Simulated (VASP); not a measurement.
# NiTe2 (Melonite): magnetic orders

Wanted: the lowest of several collinear orders of NiTe2 (Melonite). The start is a cell from a database of measured crystal structures.

Main program and level: VASP 6.6.1; PBE, DFT+U (Ni d 6 eV), spin-polarised, from parallel moments; plane waves and PAW (Ni, Te), in the first sound run; inputs show where later runs differ.

The database entry behind the starting cell differs from later determinations by our own check (c about 0.7 % long), so it need not match the best structure at ambient conditions.

## Step 1: Starting point

Symmetry: P-3m1, No. 164, trigonal system. The conventional cell has a = 3.861 Å, b = 3.861 Å, c = 5.297 Å, α = 90.00°, β = 90.00°, γ = 120.00°. Nearest to Ni lie 6 Te at 2.59 Å. Te has 3 Ni at 2.59 Å nearest. Farther neighbours and most contacts between anions are not listed.

Coordinates:

```cif
data_structure
_symmetry_space_group_name_H-M 'P 1'
_symmetry_Int_Tables_number 1
_cell_length_a 3.8610
_cell_length_b 3.8610
_cell_length_c 5.2970
_cell_angle_alpha 90.000
_cell_angle_beta 90.000
_cell_angle_gamma 120.000
_cell_volume 68.38
loop_
_atom_site_label
_atom_site_type_symbol
_atom_site_fract_x
_atom_site_fract_y
_atom_site_fract_z
_atom_site_occupancy
Ni1 Ni 0.00000 0.00000 0.00000 1
Te2 Te 0.33333 0.66667 0.25000 1
Te3 Te 0.66667 0.33333 0.75000 1
```

## Step 2: Magnetic order, 3 atoms, start order ferro

Each run starts from other signs of the moments at the same geometry and cutoff; gentle mixing helps it keep them. Any wave vector in a name is a fraction of the reciprocal vectors of the first cell as typed.

The input, INCAR:

```
SYSTEM = NiTe2
PREC = Accurate
ENCUT = 350
EDIFF = 1E-06
NELM = 150
ISMEAR = -1
SIGMA = 0.1
LREAL = .FALSE.
ALGO = Normal
GGA = PE
NBANDS = 17
ISPIN = 2
MAGMOM = 2 0 0
LDAU = .TRUE.
LDAUTYPE = 2
LDAUL = 2 -1
LDAUU = 6 0
LDAUJ = 0 0
LDAUPRINT = 1
LASPH = .TRUE.
LMAXMIX = 4
LORBIT = 11
LWAVE = .FALSE.
LCHARG = .TRUE.
KPAR = 4
AMIX = 0.2
BMIX = 1E-04
AMIX_MAG = 0.8
BMIX_MAG = 1E-04
```

The input, POSCAR:

```
NiTe2
1.0
    3.8610000000      0.0000000000      0.0000000000
   -1.9305000000      3.3437240840      0.0000000000
    0.0000000000      0.0000000000      5.2970000000
Ni Te
1 2
Direct
    0.0000000000      0.0000000000      0.0000000000
    0.3333333333      0.6666666667      0.2500000000
    0.6666666667      0.3333333333      0.7500000000
```

The input, KPOINTS:

```
Automatic mesh
0
Gamma
8 8 6
0 0 0
```

PAW data sets: Ni and Te (PBE family, release 64).

On the command line:

```
mpirun -np 4 vasp_std
```

Output:

```text
[banner, memory and clock lines left out]
running    4 mpi-ranks, on    1 nodes
 distrk:  each k-point on    1 cores,    4 groups
 distr:  one band on    1 cores,    1 groups

 POSCAR found type information on POSCAR NiTe
 POSCAR found :  2 types and       3 ions
 LDA part: xc-table for (Slater+PW92), standard interpolation
 POSCAR, INCAR and KPOINTS ok, starting setup
 FFT: planning ... GRIDC
 FFT: planning ... GRID_SOFT
 FFT: planning ... GRID
 WAVECAR not read
 entering main loop
       N       E                     dE             d eps       ncg     rms          rms(c)
DAV:   1     0.968234486209E+02    0.96823E+02   -0.72926E+03  3416   0.875E+02
DAV:   2    -0.278551064627E+01   -0.99609E+02   -0.96560E+02  3831   0.202E+02
DAV:   3    -0.823468314762E+01   -0.54492E+01   -0.53753E+01  4071   0.566E+01
DAV:   4    -0.833390182662E+01   -0.99219E-01   -0.99088E-01  4663   0.750E+00
DAV:   5    -0.833511540755E+01   -0.12136E-02   -0.12135E-02  4419   0.710E-01    0.127E+01
DAV:   6    -0.885326022542E+01   -0.51814E+00   -0.20689E+00  3865   0.239E+01    0.944E+00
DAV:   7    -0.885063464469E+01    0.26256E-02   -0.70548E-01  4218   0.179E+01    0.650E+00
DAV:   8    -0.890036963059E+01   -0.49735E-01   -0.30201E-01  4975   0.828E+00    0.342E+00
DAV:   9    -0.893299552244E+01   -0.32626E-01   -0.19075E-01  3957   0.788E+00    0.192E+00
DAV:  10    -0.894784570677E+01   -0.14850E-01   -0.32680E-02  4709   0.248E+00    0.102E+00
DAV:  11    -0.895652097906E+01   -0.86753E-02   -0.20812E-02  5203   0.188E+00    0.494E-01
DAV:  12    -0.895947210142E+01   -0.29511E-02   -0.11139E-02  5171   0.160E+00    0.303E-01
DAV:  13    -0.896152350259E+01   -0.20514E-02   -0.78846E-03  5237   0.142E+00    0.263E-01
DAV:  14    -0.896259740254E+01   -0.10739E-02   -0.28447E-03  5245   0.729E-01    0.203E-01
DAV:  15    -0.896421052018E+01   -0.16131E-02   -0.12816E-02  4746   0.197E+00    0.107E-01
DAV:  16    -0.896432265897E+01   -0.11214E-03   -0.70932E-03  5175   0.139E+00    0.677E-02
DAV:  17    -0.896463609706E+01   -0.31344E-03   -0.11530E-03  4452   0.488E-01    0.721E-02
DAV:  18    -0.896464855511E+01   -0.12458E-04   -0.20499E-04  5067   0.207E-01    0.487E-02
DAV:  19    -0.896465427715E+01   -0.57220E-05   -0.24928E-05  4245   0.433E-02    0.228E-02
DAV:  20    -0.896465540663E+01   -0.11295E-05   -0.29841E-06  1874   0.259E-02    0.193E-02
DAV:  21    -0.896465612579E+01   -0.71916E-06   -0.18682E-06  2172   0.332E-02
   1 F= -.89646561E+01 E0= -.89412952E+01  d E =-.467219E-01  mag=     0.4769
```

It took 14 s on 4 MPI ranks of AMD EPYC 9R45, shared host; peak memory 0.68 GiB.

Lines that name or quote the potential files are left out of all logs, and their timing lines are given in words.

From OUTCAR (step 2):

```text
ion  position               nearest neighbor table
   1  0.000  0.000  0.000-   2 2.59   3 2.59   2 2.59   3 2.59   3 2.59   2 2.59
   2  0.333  0.667  0.250-   1 2.59   1 2.59   1 2.59   3 3.46   3 3.46   3 3.46   3 3.46   3 3.46
                             3 3.46
   3  0.667  0.333  0.750-   1 2.59   1 2.59   1 2.59   2 3.46   2 3.46   2 3.46   2 3.46   2 3.46
                             2 3.46

  LATTYP: Found a hexagonal cell.
 ALAT       =     3.8610000000
 C/A-ratio  =     1.3719243719

 Subroutine GETGRP returns: Found 12 space group operations
 (whereof 12 operations were pure point group operations)

The static configuration has the point symmetry D_3d.

 Found     50 irreducible k-points:

   k-points           NKPTS =     50   k-points in BZ     NKDIM =     50   number of bands    NBANDS=     17

   dimension x,y,z NGX =    24 NGY =   24 NGZ =   32
   dimension x,y,z NGXF=    48 NGYF=   48 NGZF=   64

   ENCUT  =  350.0 eV  25.72 Ry    5.07 a.u.   5.89  5.89  8.08*2*pi/ulx,y,z

   NELECT =      22.0000    total number of electrons

 k-points in reciprocal lattice and weights: Automatic mesh
   0.00000000  0.00000000  0.00000000       0.003
   0.12500000  0.00000000  0.00000000       0.016
   0.25000000  0.00000000  0.00000000       0.016
   0.37500000 -0.00000000  0.00000000       0.016
   0.50000000  0.00000000  0.00000000       0.008
   0.12500000  0.12500000  0.00000000       0.016
   0.25000000  0.12500000  0.00000000       0.031
   0.37500000  0.12500000  0.00000000       0.031
   0.25000000  0.25000000  0.00000000       0.016
[...]
0.25000000  0.25000000  0.50000000       0.016
   0.37500000  0.25000000  0.50000000       0.016

atom =   1  type =  1  l = 2

 onsite density matrix

spin component  1

  0.9286  0.0000 -0.0000  0.0222  0.0000
  0.0000  0.9160 -0.0000 -0.0000  0.0222
 -0.0000 -0.0000  0.9430  0.0000 -0.0000
  0.0222 -0.0000  0.0000  0.9160  0.0000
  0.0000  0.0222 -0.0000  0.0000  0.9286

spin component  2

  0.8159 -0.0000 -0.0000  0.1749 -0.0000
 -0.0000  0.6986 -0.0000  0.0000  0.1749
 -0.0000 -0.0000  0.9397 -0.0000 -0.0000
  0.1749  0.0000 -0.0000  0.6986 -0.0000
 -0.0000  0.1749 -0.0000 -0.0000  0.8159

 occupancies and eigenvectors

  o =  0.5728  v =  0.0000  0.0000  0.0000  0.0000  0.0000  0.0000 -0.8118  0.0000 -0.0000  0.5840      0.0000  0.0000  0.0000  0.0000  0.0000  0.0000  0.0000  0.0000  0.0000  0.0000
  o =  0.5728  v =  0.0000  0.0000  0.0000  0.0000  0.0000  0.5840  0.0000 -0.0000 -0.8118 -0.0000      0.0000  0.0000  0.0000  0.0000  0.0000  0.0000  0.0000  0.0000  0.0000  0.0000
  o =  0.8993  v =  0.0000  0.7974 -0.0000 -0.0000 -0.6035  0.0000  0.0000  0.0000  0.0000  0.0000      0.0000  0.0000  0.0000  0.0000  0.0000  0.0000  0.0000  0.0000  0.0000  0.0000
  o =  0.8993  v = -0.6035  0.0000 -0.0000  0.7974  0.0000  0.0000  0.0000  0.0000  0.0000  0.0000      0.0000  0.0000  0.0000  0.0000  0.0000  0.0000  0.0000  0.0000  0.0000  0.0000
  o =  0.9397  v =  0.0000  0.0000  0.0000  0.0000  0.0000  0.0000  0.0000  1.0000  0.0000  0.0000      0.0000  0.0000  0.0000  0.0000  0.0000  0.0000  0.0000  0.0000  0.0000  0.0000
  o =  0.9417  v =  0.0000  0.0000  0.0000  0.0000  0.0000 -0.0000 -0.5840  0.0000 -0.0000 -0.8118      0.0000  0.0000  0.0000  0.0000  0.0000  0.0000  0.0000  0.0000  0.0000  0.0000
  o =  0.9417  v =  0.0000  0.0000  0.0000  0.0000  0.0000  0.8118 -0.0000  0.0000  0.5840 -0.0000      0.0000  0.0000  0.0000  0.0000  0.0000  0.0000  0.0000  0.0000  0.0000  0.0000
  o =  0.9430  v =  0.0000  0.0000  1.0000  0.0000  0.0000  0.0000  0.0000  0.0000  0.0000  0.0000      0.0000  0.0000  0.0000  0.0000  0.0000  0.0000  0.0000  0.0000  0.0000  0.0000
  o =  0.9453  v =  0.0000 -0.6035  0.0000  0.0000 -0.7974  0.0000  0.0000  0.0000  0.0000  0.0000      0.0000  0.0000  0.0000  0.0000  0.0000  0.0000  0.0000  0.0000  0.0000  0.0000
  o =  0.9453  v = -0.7974 -0.0000  0.0000 -0.6035 -0.0000  0.0000  0.0000  0.0000  0.0000  0.0000      0.0000  0.0000  0.0000  0.0000  0.0000  0.0000  0.0000  0.0000  0.0000  0.0000

 average (electrostatic) potential at core
       1 -82.7485       2 -86.9168       3 -86.9168

 E-fermi :   7.9196

 spin component 1
 k-point     1 :       0.0000    0.0000    0.0000
  band No.  band energies     occupation
    ...
      4       2.9960      1.00000
      5       2.9960      1.00000
      6       3.9816      1.00000
      7       3.9816      1.00000
      8       4.7185      1.00000
      9       8.3804      0.00987
     10       8.3804      0.00987
     11       8.4353      0.00573
     12       8.4353      0.00573
     13      10.3988      0.00000
    ...

 k-point     2 :       0.1250    0.0000    0.0000
  band No.  band energies     occupation
    ...
      6       3.9284      1.00000
      7       3.9616      1.00000
      8       4.6947      1.00000
      9       6.7330      0.99999
     10       7.3753      0.99569
     11       8.2467      0.03658
     12       9.1966      0.00000
     13      10.0980      0.00000
     14      12.5674      0.00000
     15      13.6752      0.00000
    ...

 k-point     3 :       0.2500    0.0000    0.0000
  band No.  band energies     occupation
    ...
      7       3.9403      1.00000
      8       4.5684      1.00000
      9       5.1427      1.00000
     10       6.3818      1.00000
     11       7.0374      0.99985
     12       9.1888      0.00000
     13       9.5368      0.00000
     14      11.9493      0.00000
     15      14.6641      0.00000
     16      14.7600      0.00000
    ...

 k-point     4 :       0.3750   -0.0000    0.0000
  band No.  band energies     occupation
    ...
      7       4.0126      1.00000
      8       4.4212      1.00000
      9       4.7082      1.00000
     10       5.6017      1.00000
     11       5.7751      1.00000
     12       7.9762      0.36210
     13       9.5887      0.00000
     14      11.2870      0.00000
     15      14.0308      0.00000
     16      14.1460      0.00000
    ...

 k-point     5 :       0.5000    0.0000    0.0000
  band No.  band energies     occupation
    ...
      8       4.4389      1.00000
      9       4.7918      1.00000
     10       4.8294      1.00000
     11       5.2574      1.00000
     12       7.3432      0.99687
     13       9.5807      0.00000
     14      11.0777      0.00000
     15      13.8301      0.00000
     16      13.9119      0.00000
     17      14.3380      0.00000

 k-point     6 :       0.1250    0.1250    0.0000
  band No.  band energies     occupation
    ...
      6       3.8546      1.00000
      7       3.8795      1.00000
      8       4.6269      1.00000
      9       5.7110      1.00000
     10       5.9083      1.00000
     11       8.4431      0.00530
     12       8.6273      0.00084
     13       9.5769      0.00000
     14      13.0158      0.00000
     15      13.3331      0.00000
    ...

  Total        0.2800378      0.2800378      0.2190842      0.0000000     -0.0000000      0.0000000
  in kB        6.5609544      6.5609544      5.1328841      0.0000000     -0.0000000      0.0000000
  external PRESSURE =       6.0849310 kB  Pullay stress =       0.0000000 kB

  energy-cutoff  :      350.00
  volume of cell :       68.38
      direct lattice vectors                 reciprocal lattice vectors
     3.861000000  0.000000000  0.000000000     0.259000259  0.149533869  0.000000000
    -1.930500000  3.343724084  0.000000000     0.000000000  0.299067739  0.000000000
     0.000000000  0.000000000  5.297000000     0.000000000  0.000000000  0.188786105

 POSITION                                       TOTAL-FORCE (eV/Angst)
 -----------------------------------------------------------------------------------
      0.00000      0.00000      0.00000         0.000000      0.000000      0.000000
     -0.00000      2.22915      1.32425         0.000000     -0.000000      0.072941
      1.93050      1.11457      3.97275        -0.000000      0.000000     -0.072941
 -----------------------------------------------------------------------------------
    total drift:                               -0.000000      0.000000      0.000000

  FREE ENERGIE OF THE ION-ELECTRON SYSTEM (eV)
  ---------------------------------------------------
  free  energy   TOTEN  =        -8.9646561258 eV

  energy  without entropy=       -8.9179342698  energy(sigma->0) =       -8.94129520

 total charge
# of ion       s       p       d       tot
------------------------------------------
    1        0.416   0.467   8.570   9.454
    2        1.403   1.870   0.054   3.327
    3        1.403   1.870   0.054   3.327
--------------------------------------------------
tot          3.223   4.206   8.679  16.107

 magnetization (x)
# of ion       s       p       d       tot
------------------------------------------
    1        0.002  -0.005   0.665   0.662
    2        0.007  -0.074   0.000  -0.067
    3        0.007  -0.074   0.000  -0.067
--------------------------------------------------
tot          0.016  -0.152   0.665   0.529

[... 6 further parts left out ...]
```

The cell holds one magnetic atom, so no antiferromagnetic order fits into it. The k-mesh is coarse for a metal. A U on the itinerant d states of such a compound is hard to justify; it moves the bands at the Fermi level and favours large moments.

This step gave:

| Item | Value |
| --- | --- |
| electronic cycles | 21 |
| electrons | 22 |
| free energy (TOTEN) | -8.965 eV |
| energy at zero smearing | -8.941 eV |
| Fermi energy | 7.920 eV |
| moment of the cell, from the last line of the log | 0.4769 μB |
| metallic | yes |

Spin moment in the PAW sphere by atom:

```csv
atom,spin moment in the PAW sphere (μB)
Ni1,0.662
Te2,-0.067
Te3,-0.067
```

Force by atom:

```csv
atom,x (eV/Å),y (eV/Å),z (eV/Å),size
Ni1,0.0000,0.0000,0.0000,0.0000
Te2,0.0000,0.0000,0.0729,0.0729
Te3,0.0000,0.0000,-0.0729,0.0729
```

Spin density in the ac plane at fractional y = 0.000, with atoms of Ni within 0.2 Å of it.

Ten even steps from '_' (0.0 e/Å³) to '@' (1.2 e/Å³), each cell a mean:
```
##++..__________________::**
::::____________________..::
____________________________
____________________________
____________________________
____________________________
____________________________
____________________________
____________________________
____________________________
____________________________
____________________________
____________________________
____________________________
____________________________
____________________________
....______________________..
**==..__________________::++
@@**..__________________--##
```
Columns run along a (3.9 Å), rows up along c (5.3 Å). Atoms in or near the plane, at fractional coordinates: Ni at (0.00, 0.00).

Valence density in the ac plane at fractional y = 0.000, with atoms of Ni within 0.2 Å of it. It is the smooth field of the valence electrons, not physical close to the nuclei.

Ten steps, logarithmic in the rise over the least value, from '_' (0 e/Å³) to '@' (13 e/Å³), each cell a mean:
```
@@%%**--::........::::==##%%
##**==::::::::::::::::--++##
==--::::::::::::::::::::--==
::::::::::::::::::::::::::::
........::::::::::::........
____......::::::::::....____
______......::::::....______
________............________
__________..........________
__________..........________
__________..........________
________......::......______
______....::::::::::....____
..........::::::::::........
::......::::::::::::::......
----::::::::::::::::::::::--
****==::::::::::::::::--==**
@@%%++--::........::::==**%%
@@@@**--::..........::==##@@
```
Columns run along a (3.9 Å), rows up along c (5.3 Å). Atoms in or near the plane, at fractional coordinates: Ni at (0.00, 0.00).

The largest moment at the end is 0.66 μB, and the moments of the cell sum to 0.48 μB.

[end of part 1 of 4]

[Lines on the potential files, build, host, timing and source positions are cut from VASP's logs without a mark.]

[Logs are printed without paths, hosts, clocks, repeated set-up lines and the standing remarks that a program may print on its own settings, such as how far it seeks lower states.]

[Hosts, paths, dates, database ids (printed as entryN), source tags and the programs' standing remarks are cut or masked in the printed files.]

[Runs that stopped without an error message from VASP are left out.]

[In band tables of VASP the shares of atoms and orbitals are scaled to a sum of 1 inside the atoms' spheres.]
